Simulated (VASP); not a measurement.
# HoSi2Ir2 (I4/mmm) in VASP: single point with PBEsol+U

Aim: the single point of HoSi2Ir2 with PBEsol+U.

All numbers are computed with VASP 6.6.1; they aren't measurements. Logs are shortened: lines on timing, memory, paths and dates and some standing lists are left out, and cuts for length are marked.

## Step 1: The cell of the first run

The structure is tetragonal, space group I4/mmm (No. 139). Conventional cell: a = 4.060 Å, b = 4.060 Å, c = 9.884 Å, α = 90.00°, β = 90.00°, γ = 90.00°. Ho (site symmetry 4/mmm) has 10 Si at 3.11 to 3.74 Å and 8 Ir at 3.20 Å and 4 Ho at 4.06 Å within 4.1 Å. Si (site symmetry 4mm) has 4 Ir at 2.40 Å and 1 Si at 2.40 Å and 4 Ho at 3.11 Å within 3.2 Å. Ir (site symmetry -4m2) has 4 Si at 2.40 Å and 4 Ir at 2.87 Å and 4 Ho at 3.20 Å within 3.2 Å.

## Step 2: Single point, PBEsol+U, collinear spin, ferromagnetic start

File INCAR:

```
SYSTEM = HoSi2Ir2
  PREC = Accurate
  ENCUT = 520
  EDIFF = 1E-7
  ISMEAR = 0
  SIGMA = 0.1
  LREAL = .False.
  LASPH = .True.
  NELM = 150
  ALGO = Normal
  ISIF = 2
  LWAVE = .False.
  LCHARG = .True.
  ISPIN = 2
  MAGMOM = 4 0 0 0 0
  LORBIT = 11
  LMAXMIX = 6
  LDAU = .True.
  LDAUTYPE = 2
  LDAUL = 3 -1 -1
  LDAUU = 6 0 0
  LDAUJ = 0 0 0
  LDAUPRINT = 1
  GGA = PS
  LELF = .True.
  LVHAR = .True.
  NBANDS = 36
```

File KPOINTS:

```
Automatic mesh
0
Gamma
  6 6 6
  0 0 0
```

File POSCAR:

```
HoSi2Ir2
1.0
   -2.0298709140      2.0298709140      4.9418276920
    2.0298709140     -2.0298709140      4.9418276920
    2.0298709140      2.0298709140     -4.9418276920
Ho Si Ir
1 2 2
Direct
    0.0000000000      0.0000000000      0.0000000000
    0.3786905000      0.3786905000      0.0000000000
    0.6213095000      0.6213095000      0.0000000000
    0.2500000000      0.7500000000      0.5000000000
    0.7500000000      0.2500000000      0.5000000000
```

Potentials or basis: VASP PAW PBE potentials, release 64 (Ho, Si, Ir).

Launch:

```
$ cat potpaw_PBE.64/Ho/POTCAR potpaw_PBE.64/Si/POTCAR potpaw_PBE.64/Ir/POTCAR > POTCAR
$ mpirun -np 1 vasp_std > vasp.out
```

OUTCAR:

```text
SYSTEM = HoSi2Ir2
   PREC = Accurate
   ENCUT = 520
   EDIFF = 1E-7
   ISMEAR = 0
   LREAL = .False.
   LASPH = .True.
   NELM = 150
   ISIF = 2
   ISPIN = 2
   LORBIT = 11
   GGA = PS

 ion  position               nearest neighbor table
   1  0.000  0.000  0.000-   3 3.11   3 3.11   3 3.11   2 3.11   3 3.11   2 3.11   2 3.11   2 3.11
                             4 3.20   4 3.20   5 3.20   5 3.20   5 3.20   4 3.20   4 3.20   5 3.20
   2  0.379  0.379  0.000-   4 2.40   5 2.40   4 2.40   5 2.40   3 2.40   1 3.11   1 3.11   1 3.11
                             1 3.11
   3  0.621  0.621  0.000-   4 2.40   5 2.40   4 2.40   5 2.40   2 2.40   1 3.11   1 3.11   1 3.11
                             1 3.11
   4  0.250  0.750  0.500-   2 2.40   3 2.40   2 2.40   3 2.40   5 2.87   5 2.87   5 2.87   5 2.87
                             1 3.20   1 3.20   1 3.20   1 3.20
   5  0.750  0.250  0.500-   2 2.40   3 2.40   2 2.40   3 2.40   4 2.87   4 2.87   4 2.87   4 2.87
                             1 3.20   1 3.20   1 3.20   1 3.20

  LATTYP: Found a body centered tetragonal cell.
 ALAT       =     4.0597418280
 C/A-ratio  =     2.4345526890

  Lattice vectors:

 A1 = (  -2.0298709140,   2.0298709140,   4.9418276920)
 A2 = (   2.0298709140,  -2.0298709140,   4.9418276920)
 A3 = (   2.0298709140,   2.0298709140,  -4.9418276920)

Analysis of symmetry for initial positions (statically):
=====================================================================
 Subroutine PRICEL returns:
 Original cell was already a primitive cell.

 Routine SETGRP: Setting up the symmetry group for a
 body centered tetragonal supercell.

 Subroutine GETGRP returns: Found 16 space group operations
 (whereof 16 operations were pure point group operations)
 out of a pool of 16 trial point group operations.

The static configuration has the point symmetry D_4h.

Analysis of symmetry for dynamics (positions and initial velocities):
=====================================================================
 Subroutine PRICEL returns:
 Original cell was already a primitive cell.

 Routine SETGRP: Setting up the symmetry group for a
 body centered tetragonal supercell.

 Subroutine GETGRP returns: Found 16 space group operations
 (whereof 16 operations were pure point group operations)
 out of a pool of 16 trial point group operations.

The dynamic configuration has the point symmetry D_4h.

Analysis of structural, dynamic, and magnetic symmetry:
=====================================================================
 Subroutine PRICEL returns:
 Original cell was already a primitive cell.

 Routine SETGRP: Setting up the symmetry group for a
 body centered tetragonal supercell.

 Subroutine GETGRP returns: Found 16 space group operations
 (whereof 16 operations were pure point group operations)
 out of a pool of 16 trial point group operations.
[... 151 lines left out ...]

 onsite density matrix

spin component  1

  0.9943 -0.0000  0.0007  0.0000  0.0000  0.0000  0.0000
 -0.0000  0.9937  0.0000  0.0000 -0.0000 -0.0000 -0.0000
  0.0007  0.0000  0.9943 -0.0000  0.0000 -0.0000 -0.0000
  0.0000  0.0000 -0.0000  0.9952  0.0000 -0.0000 -0.0000
  0.0000 -0.0000  0.0000  0.0000  0.9943  0.0000 -0.0007
  0.0000 -0.0000 -0.0000 -0.0000  0.0000  0.9955  0.0000
  0.0000 -0.0000 -0.0000 -0.0000 -0.0007  0.0000  0.9943

spin component  2

  0.3365  0.0000 -0.4643  0.0000 -0.0000 -0.0000  0.0000
  0.0000  0.9898 -0.0000  0.0000 -0.0000  0.0000  0.0000
 -0.4643 -0.0000  0.6599 -0.0000  0.0000 -0.0000 -0.0000
  0.0000  0.0000 -0.0000  0.0051 -0.0000 -0.0000  0.0000
 -0.0000 -0.0000  0.0000 -0.0000  0.6599  0.0000  0.4643
 -0.0000  0.0000 -0.0000 -0.0000  0.0000  0.0310 -0.0000
  0.0000  0.0000 -0.0000  0.0000  0.4643 -0.0000  0.3365

 occupancies and eigenvectors

  o =  0.0051  v =  0.0000  0.0000  0.0000  0.0000  0.0000  0.0000  0.0000  0.0000 -0.0000 -0.0000 -1.0000  0.0000 -0.0000 -0.0000      0.0000  0.0000  0.0000  0.0000  0.0000  0.0000  0.0000  0.0000  0.0000  0.0000  0.0000  0.0000  0.0000  0.0000
  o =  0.0065  v =  0.0000  0.0000  0.0000  0.0000  0.0000  0.0000  0.0000 -0.8151  0.0000 -0.5793  0.0000 -0.0000 -0.0000  0.0000      0.0000  0.0000  0.0000  0.0000  0.0000  0.0000  0.0000  0.0000  0.0000  0.0000  0.0000  0.0000  0.0000  0.0000
  o =  0.0065  v =  0.0000  0.0000  0.0000  0.0000  0.0000  0.0000  0.0000  0.0000 -0.0000  0.0000 -0.0000 -0.5793 -0.0000  0.8151      0.0000  0.0000  0.0000  0.0000  0.0000  0.0000  0.0000  0.0000  0.0000  0.0000  0.0000  0.0000  0.0000  0.0000
  o =  0.0310  v =  0.0000  0.0000  0.0000  0.0000  0.0000  0.0000  0.0000  0.0000  0.0000 -0.0000 -0.0000 -0.0000  1.0000  0.0000      0.0000  0.0000  0.0000  0.0000  0.0000  0.0000  0.0000  0.0000  0.0000  0.0000  0.0000  0.0000  0.0000  0.0000
  o =  0.9898  v =  0.0000  0.0000  0.0000  0.0000  0.0000  0.0000  0.0000  0.0000 -1.0000  0.0000  0.0000  0.0000  0.0000  0.0000      0.0000  0.0000  0.0000  0.0000  0.0000  0.0000  0.0000  0.0000  0.0000  0.0000  0.0000  0.0000  0.0000  0.0000
  o =  0.9898  v =  0.0000  0.0000  0.0000  0.0000  0.0000  0.0000  0.0000 -0.5793  0.0000  0.8151 -0.0000  0.0000  0.0000 -0.0000      0.0000  0.0000  0.0000  0.0000  0.0000  0.0000  0.0000  0.0000  0.0000  0.0000  0.0000  0.0000  0.0000  0.0000
  o =  0.9898  v =  0.0000  0.0000  0.0000  0.0000  0.0000  0.0000  0.0000  0.0000 -0.0000 -0.0000 -0.0000 -0.8151  0.0000 -0.5793      0.0000  0.0000  0.0000  0.0000  0.0000  0.0000  0.0000  0.0000  0.0000  0.0000  0.0000  0.0000  0.0000  0.0000
  o =  0.9937  v = -0.7149  0.0000  0.6992  0.0000  0.0000  0.0000  0.0000  0.0000  0.0000  0.0000  0.0000  0.0000  0.0000  0.0000      0.0000  0.0000  0.0000  0.0000  0.0000  0.0000  0.0000  0.0000  0.0000  0.0000  0.0000  0.0000  0.0000  0.0000
  o =  0.9937  v =  0.0000  0.0000  0.0000 -0.0000 -0.6992  0.0000 -0.7149  0.0000  0.0000  0.0000  0.0000  0.0000  0.0000  0.0000      0.0000  0.0000  0.0000  0.0000  0.0000  0.0000  0.0000  0.0000  0.0000  0.0000  0.0000  0.0000  0.0000  0.0000
  o =  0.9937  v =  0.0000 -1.0000 -0.0000 -0.0000 -0.0000 -0.0000 -0.0000  0.0000  0.0000  0.0000  0.0000  0.0000  0.0000  0.0000      0.0000  0.0000  0.0000  0.0000  0.0000  0.0000  0.0000  0.0000  0.0000  0.0000  0.0000  0.0000  0.0000  0.0000
  o =  0.9950  v =  0.0000  0.0000 -0.0000 -0.0000 -0.7149 -0.0000  0.6992  0.0000  0.0000  0.0000  0.0000  0.0000  0.0000  0.0000      0.0000  0.0000  0.0000  0.0000  0.0000  0.0000  0.0000  0.0000  0.0000  0.0000  0.0000  0.0000  0.0000  0.0000
  o =  0.9950  v =  0.6992  0.0000  0.7149  0.0000  0.0000  0.0000  0.0000  0.0000  0.0000  0.0000  0.0000  0.0000  0.0000  0.0000      0.0000  0.0000  0.0000  0.0000  0.0000  0.0000  0.0000  0.0000  0.0000  0.0000  0.0000  0.0000  0.0000  0.0000
  o =  0.9952  v =  0.0000 -0.0000 -0.0000  1.0000 -0.0000  0.0000  0.0000  0.0000  0.0000  0.0000  0.0000  0.0000  0.0000  0.0000      0.0000  0.0000  0.0000  0.0000  0.0000  0.0000  0.0000  0.0000  0.0000  0.0000  0.0000  0.0000  0.0000  0.0000
  o =  0.9955  v =  0.0000  0.0000  0.0000  0.0000  0.0000 -1.0000 -0.0000  0.0000  0.0000  0.0000  0.0000  0.0000  0.0000  0.0000      0.0000  0.0000  0.0000  0.0000  0.0000  0.0000  0.0000  0.0000  0.0000  0.0000  0.0000  0.0000  0.0000  0.0000

 number of electron      46.9999999 magnetization       4.0207286

 Free energy of the ion-electron system (eV)
  ---------------------------------------------------
  ext. energy  EPLUGINS =         0.00000000
  ---------------------------------------------------
  free energy    TOTEN  =       -41.81799678 eV

  energy without entropy =      -41.80958760  energy(sigma->0) =      -41.81379219

 E-fermi :   8.0623     XC(G=0): -12.2757

 val. band max:        8.0497719712   @ k =   0.3333   0.1667  -0.0000
 cond. band min:       8.0764645405   @ k =  -0.3333   0.3333   0.3333
 fundamental gap:      0.0266925693
 Fermi energy:         8.0622503301

 spin component 1

 k-point     1 :       0.0000    0.0000    0.0000
  band No.  band energies     occupation
      1     -41.5197      1.00000
      2     -16.2486      1.00000
      3     -16.2486      1.00000
      4     -16.1003      1.00000
      5      -3.9127      1.00000
      6      -0.7472      1.00000
[... 1817 lines left out ...]
     34      13.2842      0.00000
     35      13.6656      0.00000

 [... further k-points ...]

 [bands above 35 left out]

------------------------ aborting loop because EDIFF is reached ----------------------------------------

  FORCE on cell =-STRESS in cart. coord.  units (eV):
  Direction    XX          YY          ZZ          XY          YZ          ZX
  --------------------------------------------------------------------------------------
  -------------------------------------------------------------------------------------
  Total       -1.3840050     -1.3840050     -0.7068577      0.0000000      0.0000000      0.0000000
  in kB      -27.2247439    -27.2247439    -13.9045884      0.0000000      0.0000000      0.0000000
  external PRESSURE =     -22.7846921 kB  Pullay stress =       0.0000000 kB

 VOLUME and BASIS-vectors are now :
 -----------------------------------------------------------------------------
  energy-cutoff  :      520.00
  volume of cell :       81.45
      direct lattice vectors                 reciprocal lattice vectors
    -2.029870914  2.029870914  4.941827692     0.000000000  0.246321082  0.101177142
     2.029870914 -2.029870914  4.941827692     0.246321082  0.000000000  0.101177142
     2.029870914  2.029870914 -4.941827692     0.246321082  0.246321082  0.000000000

 POSITION                                       TOTAL-FORCE (eV/Angst)
 -----------------------------------------------------------------------------------
      0.00000      0.00000      0.00000        -0.000000     -0.000000     -0.000000
      0.00000      0.00000      3.74285         0.000000      0.000000     -0.000476
      0.00000      0.00000      6.14081         0.000000      0.000000      0.000476
      2.02987      0.00000      2.47091        -0.000000     -0.000000     -0.000000
      0.00000      2.02987      2.47091        -0.000000     -0.000000      0.000000
 -----------------------------------------------------------------------------------
    total drift:                                0.000000     -0.000000      0.000000

  FREE ENERGIE OF THE ION-ELECTRON SYSTEM (eV)
  ---------------------------------------------------
  free  energy   TOTEN  =       -41.8179967792 eV

  energy  without entropy=      -41.8095875975  energy(sigma->0) =      -41.81379219

 total charge

# of ion       s       p       d       f       tot
--------------------------------------------------
    1        2.063   5.738   0.569   9.974  18.344
    2        0.731   0.926   0.000   0.000   1.657
    3        0.731   0.926   0.000   0.000   1.657
    4        0.668   0.730   7.208   0.000   8.606
    5        0.668   0.730   7.208   0.000   8.606
--------------------------------------------------
tot          4.861   9.051  14.985   9.974  38.871

 magnetization (x)

# of ion       s       p       d       f       tot
--------------------------------------------------
    1        0.003  -0.028   0.036   3.941   3.951
    2       -0.001  -0.002   0.000   0.000  -0.003
    3       -0.001  -0.002   0.000   0.000  -0.003
    4       -0.001  -0.001  -0.003   0.000  -0.005
    5       -0.001  -0.001  -0.003   0.000  -0.005
--------------------------------------------------
tot         -0.002  -0.034   0.031   3.941   3.936
```

Run time: 13 min. Hardware: 1 thread of Intel Xeon 6975P-C (Granite Rapids), shared host; peak memory 0.53 GiB.

What came out:

```
Free energy                                           : -41.8180 eV
Pressure                                              : -2.3 GPa
Net moment                                            : 4.02 μB per cell
Site moments                                          : Ho +3.95; Si -0.00; Ir -0.01 μB
Valence electrons inside the program's atomic spheres : Ho 18.34; Si 1.66; Ir 8.61
```

Stress tensor (GPa, compression positive):
```
-2.72  0.00  0.00
 0.00 -2.72  0.00
 0.00  0.00 -1.39
```

Eigenvalues of the final occupation matrices:
```tsv
site	spin	trace	eigenvalues
site 1 f	1	6.96	0.99 0.99 0.99 0.99 0.99 1.00 1.00
site 1 f	2	3.02	0.01 0.01 0.01 0.03 0.99 0.99 0.99
```

Caveat: the magnetic or orbital state may not be the lowest; the PAW data sets were made with another functional, which shifts forces and pressure a little; spin-orbit coupling is left out, which moves the levels of the heavy elements.
